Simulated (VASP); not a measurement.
# MgTi: equation of state with PBE

Crystal: MgTi.

```
CELL_PARAMETERS angstrom
4.83650 0.00000 0.00000
0.00000 6.21065 0.00000
0.00000 0.00000 5.24216
ATOMIC_POSITIONS crystal
Ti 0.50000 0.78582 0.85395
Ti 0.50000 0.21418 0.85395
Ti 0.50000 0.00000 0.31442
Ti 0.00000 0.00000 0.99410
Mg 0.50000 0.50000 0.34056
Mg 0.00000 0.76589 0.49809
Mg 0.00000 0.50000 0.98018
Mg 0.00000 0.23411 0.49809
```

The cell comes from a database or a generator and needn't be the stable form of this composition.

```json
{
  "Program": "VASP 6.6.1",
  "Task": "equation of state",
  "Functional": "PBE",
  "Potentials or basis": "VASP PAW PBE potentials, release 64 (Ti_sv, Mg)",
  "Cutoff": "520 eV",
  "k mesh": "6 × 5 × 5",
  "Occupations": "fermi-dirac, width 0.05 eV",
  "Spin": "no spin polarisation",
  "Further INCAR settings": "ALGO = Normal; EDIFF = 1e-07; NBANDS = 38"
}
```

- Equilibrium volume: 19.71 Å³/atom
- Bulk modulus at fixed shape and positions: 68 GPa
- Pressure derivative of the bulk modulus: 3.7

Energy against volume, from the lowest point:
| volume (Å³/atom) | energy (meV/atom) |
| --- | --- |
| 18.502 | 17.16 |
| 18.896 | 7.52 |
| 19.289 | 1.92 |
| 19.683 | 0.00 |
| 20.077 | 1.42 |
| 20.470 | 5.89 |
| 20.864 | 13.13 |

All runs of the series together: 31 min on 1 thread of Intel(R) Xeon(R) Platinum 8259CL CPU @ 2.50GHz (Skylake/Cascade Lake), with other jobs on the host.

Caveat: the cell was scaled at fixed shape and fractional positions, which overstates the stiffness of a crystal with free parameters, most of all of layers and chains.
